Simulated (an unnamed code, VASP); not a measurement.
# Re (hcp) in two plane-wave programs

One calculation is typed for both programs; each brings its own data sets. How far apart do they land? The cell is taken from a series of runs on this material, whose earlier steps may have relaxed, scaled, displaced or heated it; both programs get it as it stands.

Main program and level: unnamed code; plane waves, with VASP 6.6.1 beside it; HSE06.

**1. Starting point**

The structure is hexagonal, space group P6_3/mmc (No. 194). Conventional cell: a = 2.751 Å, b = 2.751 Å, c = 4.442 Å, α = 90.00°, β = 90.00°, γ = 120.00°. Nearest to Re lie 12 Re at 2.73 to 2.75 Å.

Structure file:

```cif
data_structure
_symmetry_space_group_name_H-M 'P6_3/mmc'
_symmetry_Int_Tables_number 194
_cell_length_a 2.7509
_cell_length_b 2.7509
_cell_length_c 4.4420
_cell_angle_alpha 90.000
_cell_angle_beta 90.000
_cell_angle_gamma 120.000
_cell_volume 29.11
loop_
_atom_site_label
_atom_site_type_symbol
_atom_site_symmetry_multiplicity
_atom_site_Wyckoff_symbol
_atom_site_fract_x
_atom_site_fract_y
_atom_site_fract_z
_atom_site_occupancy
Re1 Re 2 c 0.33333 0.66667 0.25000 1
```

**2. VASP: single point, HSE06**

A single point takes one fixed geometry, so differences don't come from the geometry; what else differs is listed under the comparison.

Lines of VASP's logs that name or quote its potential files are left out.

The run reads the wave functions of an earlier VASP run, which isn't shown here.

INCAR reads:

```
SYSTEM = Re
PREC = Accurate
ENCUT = 400
EDIFF = 1E-06
NELM = 100
ISMEAR = -1
SIGMA = 0.05
LREAL = .FALSE.
ALGO = Normal
LHFCALC = .TRUE.
AEXX = 0.25
GGA = PE
HFSCREEN = 0.208
LASPH = .TRUE.
NBANDS = 13
PRECFOCK = Fast
LORBIT = 11
LWAVE = .FALSE.
LCHARG = .FALSE.
KPAR = 8
ISIF = 2
```

POSCAR reads:

```
Re
1.0
    2.7508681845      0.0000000000      0.0000000000
   -1.3754340923      2.3823217303      0.0000000000
    0.0000000000      0.0000000000      4.4419718332
Re
2
Direct
    0.3333333333      0.6666666667      0.2500000000
    0.6666666667      0.3333333333      0.7500000000
```

KPOINTS reads:

```
Automatic mesh
0
Gamma
9 9 5
0 0 0
```

Potentials, in the order of the species: Re (PBE family, release 64).

Started as:

```
$ mpirun -np 8 vasp_std
```

Numbers of over 12 decimals in the logs are rounded to 6 here.

Output:

```text
[banner, memory and clock lines left out]
running    8 mpi-ranks, on    1 nodes
 distrk:  each k-point on    1 cores,    8 groups
 distr:  one band on    1 cores,    1 groups

 POSCAR found type information on POSCAR Re
 POSCAR found :  1 types and       2 ions
|                                                                             |
|           W    W    AA    RRRRR   N    N  II  N    N   GGGG   !!!           |
|           W    W   A  A   R    R  NN   N  II  NN   N  G    G  !!!           |
|           W    W  A    A  R    R  N N  N  II  N N  N  G       !!!           |
|           W WW W  AAAAAA  RRRRR   N  N N  II  N  N N  G  GGG   !            |
|           WW  WW  A    A  R   R   N   NN  II  N   NN  G    G                |
|           W    W  A    A  R    R  N    N  II  N    N   GGGG   !!!           |
|                                                                             |
|     For optimal performance we recommend to set                             |
|       NCORE = 2 up to number-of-cores-per-socket                            |
|     NCORE specifies how many cores store one orbital (NPAR=cpu/NCORE).      |
|     This setting can greatly improve the performance of VASP for DFT.       |
|     The default, NCORE=1 might be grossly inefficient on modern             |
|     multi-core architectures or massively parallel machines. Do your        |
|     Unfortunately you need to use the default for GW and RPA                |
|     calculations (for HF NCORE is supported but not extensively tested      |
|     yet).                                                                   |
|                                                                             |

 LDA part: xc-table for (Slater+PW92), standard interpolation
 found WAVECAR, reading the header
 POSCAR, INCAR and KPOINTS ok, starting setup
 FFT: planning ... GRIDC
 FFT: planning ... GRID_SOFT
 FFT: planning ... GRID
 reading WAVECAR
 the WAVECAR file was read successfully
 initial charge from wavefunction
 entering main loop
       N       E                     dE             d eps       ncg     rms          rms(c)
DAV:   1    -0.289624346698E+02   -0.28962E+02   -0.18225E+00  1194   0.798E+01    0.335E+01
DAV:   2    -0.289566248856E+02    0.58098E-02   -0.13399E-02  1424   0.168E+00    0.201E+01
DAV:   3    -0.289512892280E+02    0.53357E-02   -0.68981E-03  1552   0.235E+00    0.111E+01
DAV:   4    -0.313998969694E+02   -0.24486E+01   -0.23954E+01  1593   0.131E+00    0.654E+00
DAV:   5    -0.329243574299E+02   -0.15245E+01   -0.82849E+01  1675   0.430E+00    0.492E+00
DAV:   6    -0.289414851072E+02    0.39829E+01   -0.10966E+02  1557   0.151E+01    0.275E+00
DAV:   7    -0.289503584578E+02   -0.88734E-02   -0.43202E-04  1640   0.533E-01    0.152E+00
DAV:   8    -0.289503694709E+02   -0.11013E-04   -0.48940E-05  1558   0.786E-02    0.896E-01
DAV:   9    -0.289503637830E+02    0.56879E-05   -0.17119E-05  1496   0.631E-02    0.531E-01
DAV:  10    -0.289503668343E+02   -0.30513E-05   -0.51468E-06  1216   0.424E-02    0.316E-01
DAV:  11    -0.289503704794E+02   -0.36450E-05   -0.40582E-06  1021   0.292E-02    0.185E-01
DAV:  12    -0.289503723283E+02   -0.18489E-05   -0.57746E-07   707   0.159E-02    0.108E-01
DAV:  13    -0.289503734674E+02   -0.11391E-05   -0.42897E-07   623   0.217E-02    0.648E-02
DAV:  14    -0.289503740939E+02   -0.62648E-06   -0.39030E-07   603   0.184E-02
   1 F= -.28950374E+02 E0= -.28941783E+02  d E =-.171827E-01
```

Parts of OUTCAR (step 2):

```text
ion  position               nearest neighbor table
   1  0.333  0.667  0.250-   2 2.73   2 2.73   2 2.73   2 2.73   2 2.73   2 2.73
   2  0.667  0.333  0.750-   1 2.73   1 2.73   1 2.73   1 2.73   1 2.73   1 2.73

  LATTYP: Found a hexagonal cell.
 ALAT       =     2.7508681845
 C/A-ratio  =     1.6147527018

 Subroutine GETGRP returns: Found 24 space group operations
 (whereof 12 operations were pure point group operations)

The static configuration has the point symmetry D_3d.
 The point group associated with its full space group is D_6h.

 Found     36 irreducible k-points:

   k-points           NKPTS =     36   k-points in BZ     NKDIM =    405   number of bands    NBANDS=     13

   dimension x,y,z NGX =    18 NGY =   18 NGZ =   30
   dimension x,y,z NGXF=    36 NGYF=   36 NGZF=   60

   ENCUT  =  400.0 eV  29.40 Ry    5.42 a.u.   4.49  4.49  7.24*2*pi/ulx,y,z

   NELECT =      14.0000    total number of electrons

 k-points in reciprocal lattice and weights: Automatic mesh
   0.00000000  0.00000000  0.00000000       0.002
   0.11111111 -0.00000000  0.00000000       0.015
   0.22222222 -0.00000000  0.00000000       0.015
   0.33333333 -0.00000000  0.00000000       0.015
   0.44444444 -0.00000000  0.00000000       0.015
   0.11111111  0.11111111  0.00000000       0.015
   0.22222222  0.11111111  0.00000000       0.030
   0.33333333  0.11111111  0.00000000       0.030
   0.44444444  0.11111111  0.00000000       0.015
[...]
0.33333333  0.22222222  0.40000000       0.059
   0.33333333  0.33333333  0.40000000       0.010

  exchange ACFDT corr.  =         0.00000000  see jH, gK, PRB 81, 115126

 average (electrostatic) potential at core
       1 -34.6767       2 -34.6767

 E-fermi :   7.5944

 k-point     1 :       0.0000    0.0000    0.0000
  band No.  band energies     occupation
    ...
      3       5.8397      2.00000
      4       5.8475      2.00000
      5       5.8475      2.00000
      6       6.7588      2.00000
      7       6.7588      2.00000
      8       7.9791      0.00091
      9       7.9791      0.00091
     10       8.1341      0.00004
     11      11.6742      0.00000
     12      11.6742      0.00000
    ...

 k-point     2 :       0.1111   -0.0000    0.0000
  band No.  band energies     occupation
    ...
      5       6.4115      2.00000
      6       6.4629      2.00000
      7       6.7430      2.00000
      8       7.3016      1.99430
      9       7.5305      1.56483
     10       7.7154      0.16353
     11      11.9491      0.00000
     12      13.5651      0.00000
     13      18.9171      0.00000

 k-point     3 :       0.2222   -0.0000    0.0000
  band No.  band energies     occupation
    ...
      3       4.1192      2.00000
      4       4.2418      2.00000
      5       5.6200      2.00000
      6       6.6369      2.00000
      7       7.0459      1.99997
      8       7.9877      0.00077
      9       8.0457      0.00024
     10       8.7882      0.00000
     11      12.4019      0.00000
     12      16.5413      0.00000
    ...

  Total       -0.7422345     -0.7422345     -1.0537447      0.0000000      0.0000000      0.0000000
  in kB      -40.8512864    -40.8512864    -57.9962582      0.0000000      0.0000000      0.0000000
  external PRESSURE =     -46.5662770 kB  Pullay stress =       0.0000000 kB

  energy-cutoff  :      400.00
  volume of cell :       29.11
      direct lattice vectors                 reciprocal lattice vectors
     2.750868184  0.000000000  0.000000000     0.363521599  0.209879293  0.000000000
    -1.375434092  2.382321730  0.000000000     0.000000000  0.419758586  0.000000000
     0.000000000  0.000000000  4.441971833     0.000000000  0.000000000  0.225125246

 POSITION                                       TOTAL-FORCE (eV/Angst)
 -----------------------------------------------------------------------------------
     -0.00000      1.58821      1.11049         0.000000      0.000000     -0.000000
      1.37543      0.79411      3.33148        -0.000000     -0.000000      0.000000
 -----------------------------------------------------------------------------------
    total drift:                               -0.000000      0.000000      0.000000

  FREE ENERGIE OF THE ION-ELECTRON SYSTEM (eV)
  ---------------------------------------------------
  free  energy   TOTEN  =       -28.9503740939 eV

  energy  without entropy=      -28.9331913956  energy(sigma->0) =      -28.94178274

 total charge
# of ion       s       p       d       tot
------------------------------------------
    1        0.647   0.714   5.233   6.594
    2        0.647   0.714   5.233   6.594
--------------------------------------------------
tot          1.295   1.427  10.466  13.188

[... 3 further parts left out ...]
```

The k-mesh is coarse for a metal. The data set Re keeps the semicore shell frozen, which is cheaper and a little less accurate.

(Part 1 of 2 ends here.)

[Lines on the potential files, build, host, timing and source positions are cut from VASP's logs without a mark.]

[Logs are printed without paths, hosts, clocks, repeated set-up lines and the standing remarks that a program may print on its own settings, such as how far it seeks lower states.]

[Hosts, paths, dates, database ids (printed as entryN), source tags and the programs' standing remarks are cut or masked in the printed files.]

[VASP runs that did not converge can be left out without a line of their own.]
